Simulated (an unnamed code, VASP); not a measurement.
# B27P26 (V_P) in two plane-wave programs, part 2 of 2

Aim: how closely do two programs agree when they are given the same cell, functional and k mesh? Of the first pair: The structure shown is the start of the unnamed-code relaxation below; VASP solves that cell, so the two are compared at the walk's first step.

VASP 6.6.1 and the unnamed code.

So far. Step 3 (VASP: single point, r2SCAN, start cell, pair 1): The run ends at a pressure of -20.67 GPa, with forces up to 2.0 eV/Å.

### 4. Side by side

Known differences besides the potentials themselves: VASP starts from the moments at which the unnamed code ended; VASP keeps PBE cores, the unnamed code makes them for the functional; fixed occupations in the unnamed code, narrow Gaussian smearing in VASP; the cutoff is 500 eV in the unnamed code and 460 eV in VASP (PREC = Accurate, projectors in real space). Total energies have different zeros and are not compared.

Forces on 7 of the 53 atoms, those with the largest forces and the largest differences (eV/Å; atoms numbered as in POSCAR):

```
atom        unnamed x, y, z           VASP x, y, z
  B9  1.534, -0.300, -1.199  1.552, -0.320, -1.222
 B15  -0.437, 1.674, -0.964  -0.463, 1.691, -0.987
 B17  -0.745, -1.542, 0.860  -0.764, -1.560, 0.880
 B18    1.266, 0.628, 1.049    1.287, 0.647, 1.067
 P32   -1.491, 0.529, 0.309   -1.489, 0.528, 0.307
 P39   1.556, 1.220, -0.357   1.557, 1.219, -0.362
 P52   -1.366, 0.374, 0.822   -1.360, 0.378, 0.826
```

The forces differ by 6.5 meV/Å r.m.s., which is 1.0 % of the r.m.s. force of 0.653 eV/Å (both taken over all components). Moments aren't recorded for both runs of this pair, so they may hold unlike magnetic states. The cell carries a charge of +3 e against a uniform background, so its pressure also hangs on how the neutralising background is counted, and in a defect's cell a gap may be the spacing between its levels.

### 5. The unnamed code: relaxation, r2SCAN

This run makes the geometry at which the two programs are then compared.

The structure compared here is the end of the unnamed-code relaxation.

This is the run of step 2 again, met here at its other cell.

### 6. VASP: single point, r2SCAN, relaxed atoms in a fixed cell, pair 2

The same cell, functional and mesh now go to VASP, with its own data sets.

INCAR

```
SYSTEM = B27P26
PREC = Accurate
ENCUT = 460
EDIFF = 1E-06
NELM = 200
ISMEAR = 0
SIGMA = 0.01
LREAL = Auto
ALGO = Normal
METAGGA = R2SCAN
LASPH = .TRUE.
NELECT = 208
NBANDS = 144
ISPIN = 2
MAGMOM = 0.02 0.01 0.02 0.02 0.02 0.02 0.02 0.02 0.09 0.01 0.02 0.01 0.02 0.02 0.09 0.01 0.09 0.11 0.02 0.01 0.01 0.01 0.01 0.02 0.01 0.02 0.02 0.01 0 0 0 0 0 0 0.01 0.01 0 0.01 0 0 0.01 0.01 0.01 0.01 0.01 0.01 0.01 0.01 0 0 0.01 0 0.01
LORBIT = 11
LWAVE = .FALSE.
LCHARG = .FALSE.
ISIF = 2
ISYM = 0
NUPDOWN = 2
GGA_COMPAT = .FALSE.
LMIXTAU = .TRUE.
KPAR = 4
```

POSCAR

```
B27P26
1.0
    0.0000000000      7.0086929100      7.0086929100
    7.0086929100      0.0000000000      7.0086929100
    7.0086929100      7.0086929100      0.0000000000
B P
27 26
Direct
    0.0007532465      0.9989587607      0.0001564170
    0.0000114671      0.9985057193      0.3329365354
    0.0003683226      0.9986255333      0.6687717633
    0.9999068839      0.3313609937      0.0002082026
    0.0009326224      0.3322960676      0.3335338846
    0.0001778073      0.3315114100      0.6688535582
    0.0003597947      0.6673079279      0.0001311651
    0.0002032313      0.6673348392      0.3330397256
    0.9535189729      0.6814179135      0.6835069650
    0.3354252153      0.9975134384      0.9991609244
    0.3361176603      0.9987240926      0.3330068938
    0.3354878806      0.9976471348      0.6685038934
    0.3359498558      0.3316103904      0.0002360020
    0.3359141347      0.3315544878      0.3330835519
    0.3499066380      0.2850033603      0.6834935179
    0.3355115812      0.6668855534      0.9992598123
    0.3498979068      0.6816198635      0.2868347505
    0.3491855596      0.6807609552      0.6824979275
    0.6677304491      0.9990354274      0.0001492056
    0.6676200508      0.9990410184      0.3332478712
    0.6661610671      0.9976302014      0.6683094474
    0.6675778105      0.3320745635      0.0003096114
    0.6671442248      0.3314460017      0.3329146324
    0.6674442639      0.3316190480      0.6687322023
    0.6661092070      0.6667598048      0.9992114048
    0.6673889969      0.6673105749      0.3330966891
    0.6662998886      0.6669941709      0.6684207852
    0.2509140403      0.2490307279      0.2512748154
    0.2497779453      0.2491820931      0.5834154159
    0.2498883195      0.2490169146      0.9201740878
    0.2497383806      0.5813134311      0.2513021260
    0.2498636137      0.5812638020      0.9196592014
    0.2499460159      0.9182897827      0.2508700550
    0.2499487103      0.9175904904      0.5833534166
    0.2503102426      0.9158399820      0.9179412025
    0.5847675516      0.2487411363      0.2507582806
    0.5866730923      0.2491392784      0.5833328516
    0.5845808462      0.2487531962      0.9184882022
    0.5867284730      0.5815182568      0.2508653867
    0.5859371235      0.5814636908      0.5835800082
    0.5842834729      0.5818562539      0.9178935509
    0.5847842056      0.9162816776      0.2507100482
    0.5843253641      0.9159990826      0.5837956178
    0.5845807663      0.9159471205      0.9178718128
    0.9177064275      0.2491665882      0.2512997445
    0.9175599833      0.2489921228      0.5848474704
    0.9169660332      0.2486341214      0.9187185093
    0.9174750490      0.5826540235      0.2512186245
    0.9176517993      0.5814106566      0.5834420128
    0.9175470317      0.5814022214      0.9201363018
    0.9170252907      0.9164687281      0.2506831295
    0.9176050596      0.9182178917      0.5833020719
    0.9170752555      0.9162109909      0.9185240320
```

KPOINTS

```
Points of the shifted mesh
8
Reciprocal
 0.2500000000  0.2500000000  0.2500000000 1
 0.2500000000  0.2500000000  0.7500000000 1
 0.2500000000  0.7500000000  0.2500000000 1
 0.2500000000  0.7500000000  0.7500000000 1
 0.7500000000  0.2500000000  0.2500000000 1
 0.7500000000  0.2500000000  0.7500000000 1
 0.7500000000  0.7500000000  0.2500000000 1
 0.7500000000  0.7500000000  0.7500000000 1
```

Potentials, in the order of the species: B and P (PBE family, release 64).

The run is started by

```sh
mpirun -np 8 vasp_std
```

Numbers of over 12 decimals in the logs are rounded to 6 here.

Log:

```text
[banner, memory and clock lines left out]
running    8 mpi-ranks, on    1 nodes
[...]
[... a notice as in an earlier step ...]

 [... a notice as in an earlier step ...]

 LDA part: xc-table for (None), standard interpolation
 POSCAR, INCAR and KPOINTS ok, starting setup
[...]
entering main loop
       N       E                     dE             d eps       ncg     rms          rms(c)
DAV:   1     0.458558069712E+03    0.45856E+03   -0.85490E+04  4608   0.119E+03
DAV:   2    -0.449695946698E+03   -0.90825E+03   -0.85529E+03  5584   0.211E+02
DAV:   3    -0.510673684009E+03   -0.60978E+02   -0.59873E+02  5752   0.516E+01
DAV:   4    -0.512167575076E+03   -0.14939E+01   -0.14821E+01  5784   0.851E+00
DAV:   5    -0.512217126016E+03   -0.49551E-01   -0.49437E-01  5760   0.145E+00BRMIX: very serious problems
 the old and the new charge density differ
 old charge density:   211.00000 new  208.00000
BRMIX: very serious problems
 the old and the new charge density differ
 old charge density:   211.00000 new  208.00000
BRMIX: very serious problems
 the old and the new charge density differ
 old charge density:   211.00000 new  208.00000
BRMIX: very serious problems
 the old and the new charge density differ
 old charge density:   211.00000 new  208.00000
    0.361E+01
DAV:   6    -0.489547034567E+03    0.22670E+02   -0.18190E+01  5248   0.903E+00    0.219E+01
DAV:   7    -0.461635337937E+03    0.27912E+02   -0.56003E+00  5656   0.580E+00    0.432E+00
DAV:   8    -0.467241497759E+03   -0.56062E+01   -0.87312E+00  4960   0.721E+00    0.190E+00
DAV:   9    -0.468672629136E+03   -0.14311E+01   -0.92494E-01  5296   0.287E+00    0.104E+00
[...]
DAV:  17    -0.468730873733E+03   -0.13908E-04   -0.11349E-05  5248   0.965E-03    0.310E-03
DAV:  18    -0.468730877448E+03   -0.37145E-05   -0.13927E-06  3528   0.373E-03    0.183E-03
DAV:  19    -0.468730878084E+03   -0.63644E-06   -0.28162E-07  3024   0.157E-03
   1 F= -.46873088E+03 E0= -.46873082E+03  d E =-.108966E-03  mag=     2.0000
```

OUTCAR, selected parts (step 6):

```text
  FREE ENERGIE OF THE ION-ELECTRON SYSTEM (eV)
  ---------------------------------------------------
  free  energy   TOTEN  =      -468.7308780845 eV

  energy  without entropy=     -468.7307691181  energy(sigma->0) =     -468.73082360

 magnetization (x)
# of ion       s       p       d       tot
------------------------------------------
    1        0.001   0.016   0.000   0.017
    2        0.001   0.012   0.000   0.013
    3        0.002   0.019   0.000   0.021
    4        0.001   0.014   0.000   0.015
    5        0.002   0.023   0.000   0.025
    6        0.002   0.019   0.000   0.021
    7        0.002   0.018   0.000   0.020
    8        0.001   0.016   0.000   0.017
    9        0.014   0.084   0.000   0.098
   10        0.005   0.007   0.000   0.011
   11        0.002   0.016   0.000   0.018
   12        0.006   0.009   0.000   0.015
   13        0.002   0.018   0.000   0.019
[...]
--------------------------------------------------
tot          0.112   0.886   0.000   0.998

[... 1 part as in an earlier step ...]
```

The run ends at a pressure of -18.91 GPa, with forces up to 0.075 eV/Å.

### 7. Side by side

What differs besides the data sets and the points named for the pairs above, as far as they apply: site moments are counted in spheres of each program's own size. Total energies have different zeros and are not compared.

Compared:

| quantity | unnamed code | VASP | difference |
| --- | --- | --- | --- |
| total moment, fixed by the input (μB) | 2.00 | 2.00 | 0.00 |
| moment on B18 (μB) | 0.11 | 0.13 | -0.02 |
| moment on B15 (μB) | 0.09 | 0.10 | -0.01 |
| moment on B9 (μB) | 0.09 | 0.10 | -0.01 |
| moment on B17 (μB) | 0.09 | 0.09 | 0.00 |

Forces on 7 of the 53 atoms, those with the largest forces and the largest differences (eV/Å; atoms numbered as in POSCAR):

```
atom        unnamed x, y, z           VASP x, y, z
 B10   0.013, 0.005, -0.004   0.041, -0.011, 0.038
 B17   -0.011, 0.010, 0.004    0.003, 0.026, 0.059
 P28    0.008, 0.007, 0.013   -0.019, 0.029, 0.043
 P32   0.013, -0.006, 0.005  -0.009, -0.008, 0.051
 P33  -0.010, 0.001, -0.003  -0.044, 0.019, -0.047
 P34   0.008, 0.009, -0.002   -0.018, 0.042, 0.028
 P39  0.002, -0.008, -0.010  0.013, -0.040, -0.061
```

The forces differ by 20 meV/Å r.m.s., where the r.m.s. force is 0.007 eV/Å in the unnamed code and 0.022 eV/Å in VASP: the atoms lie near their places of rest in the unnamed code, so a percentage would say little (all taken over all components). The cell carries a charge of +3 e against a uniform background, so its pressure also hangs on how the neutralising background is counted, and in a defect's cell a gap may be the spacing between its levels.

### 8. Summary of results

| Item | Value |
| --- | --- |
| r.m.s. force difference (single point, r2SCAN, start cell, pair 1) | 1.0 % of the r.m.s. force |
| r.m.s. force difference (single point, r2SCAN, relaxed atoms in a fixed cell, pair 2) | 20 meV/Å |

In words: The r.m.s. force difference is 20 meV/Å (single point, r2SCAN, relaxed atoms in a fixed cell, pair 2), beyond the 12 meV/Å picked in this series as the mark of a large difference. What causes the difference of the single point, r2SCAN, relaxed atoms in a fixed cell, pair 2 pair stays open here. How closely two codes agree says nothing of how well the functional describes the real material.

[Lines on the potential files, build, host, timing and source positions are cut from VASP's logs without a mark.]

[Logs are printed without paths, hosts, clocks, repeated set-up lines and the standing remarks that a program may print on its own settings, such as how far it seeks lower states.]

[Hosts, paths, dates, database ids (printed as entryN), source tags and the programs' standing remarks are cut or masked in the printed files.]

[VASP runs that did not converge can be left out without a line of their own.]
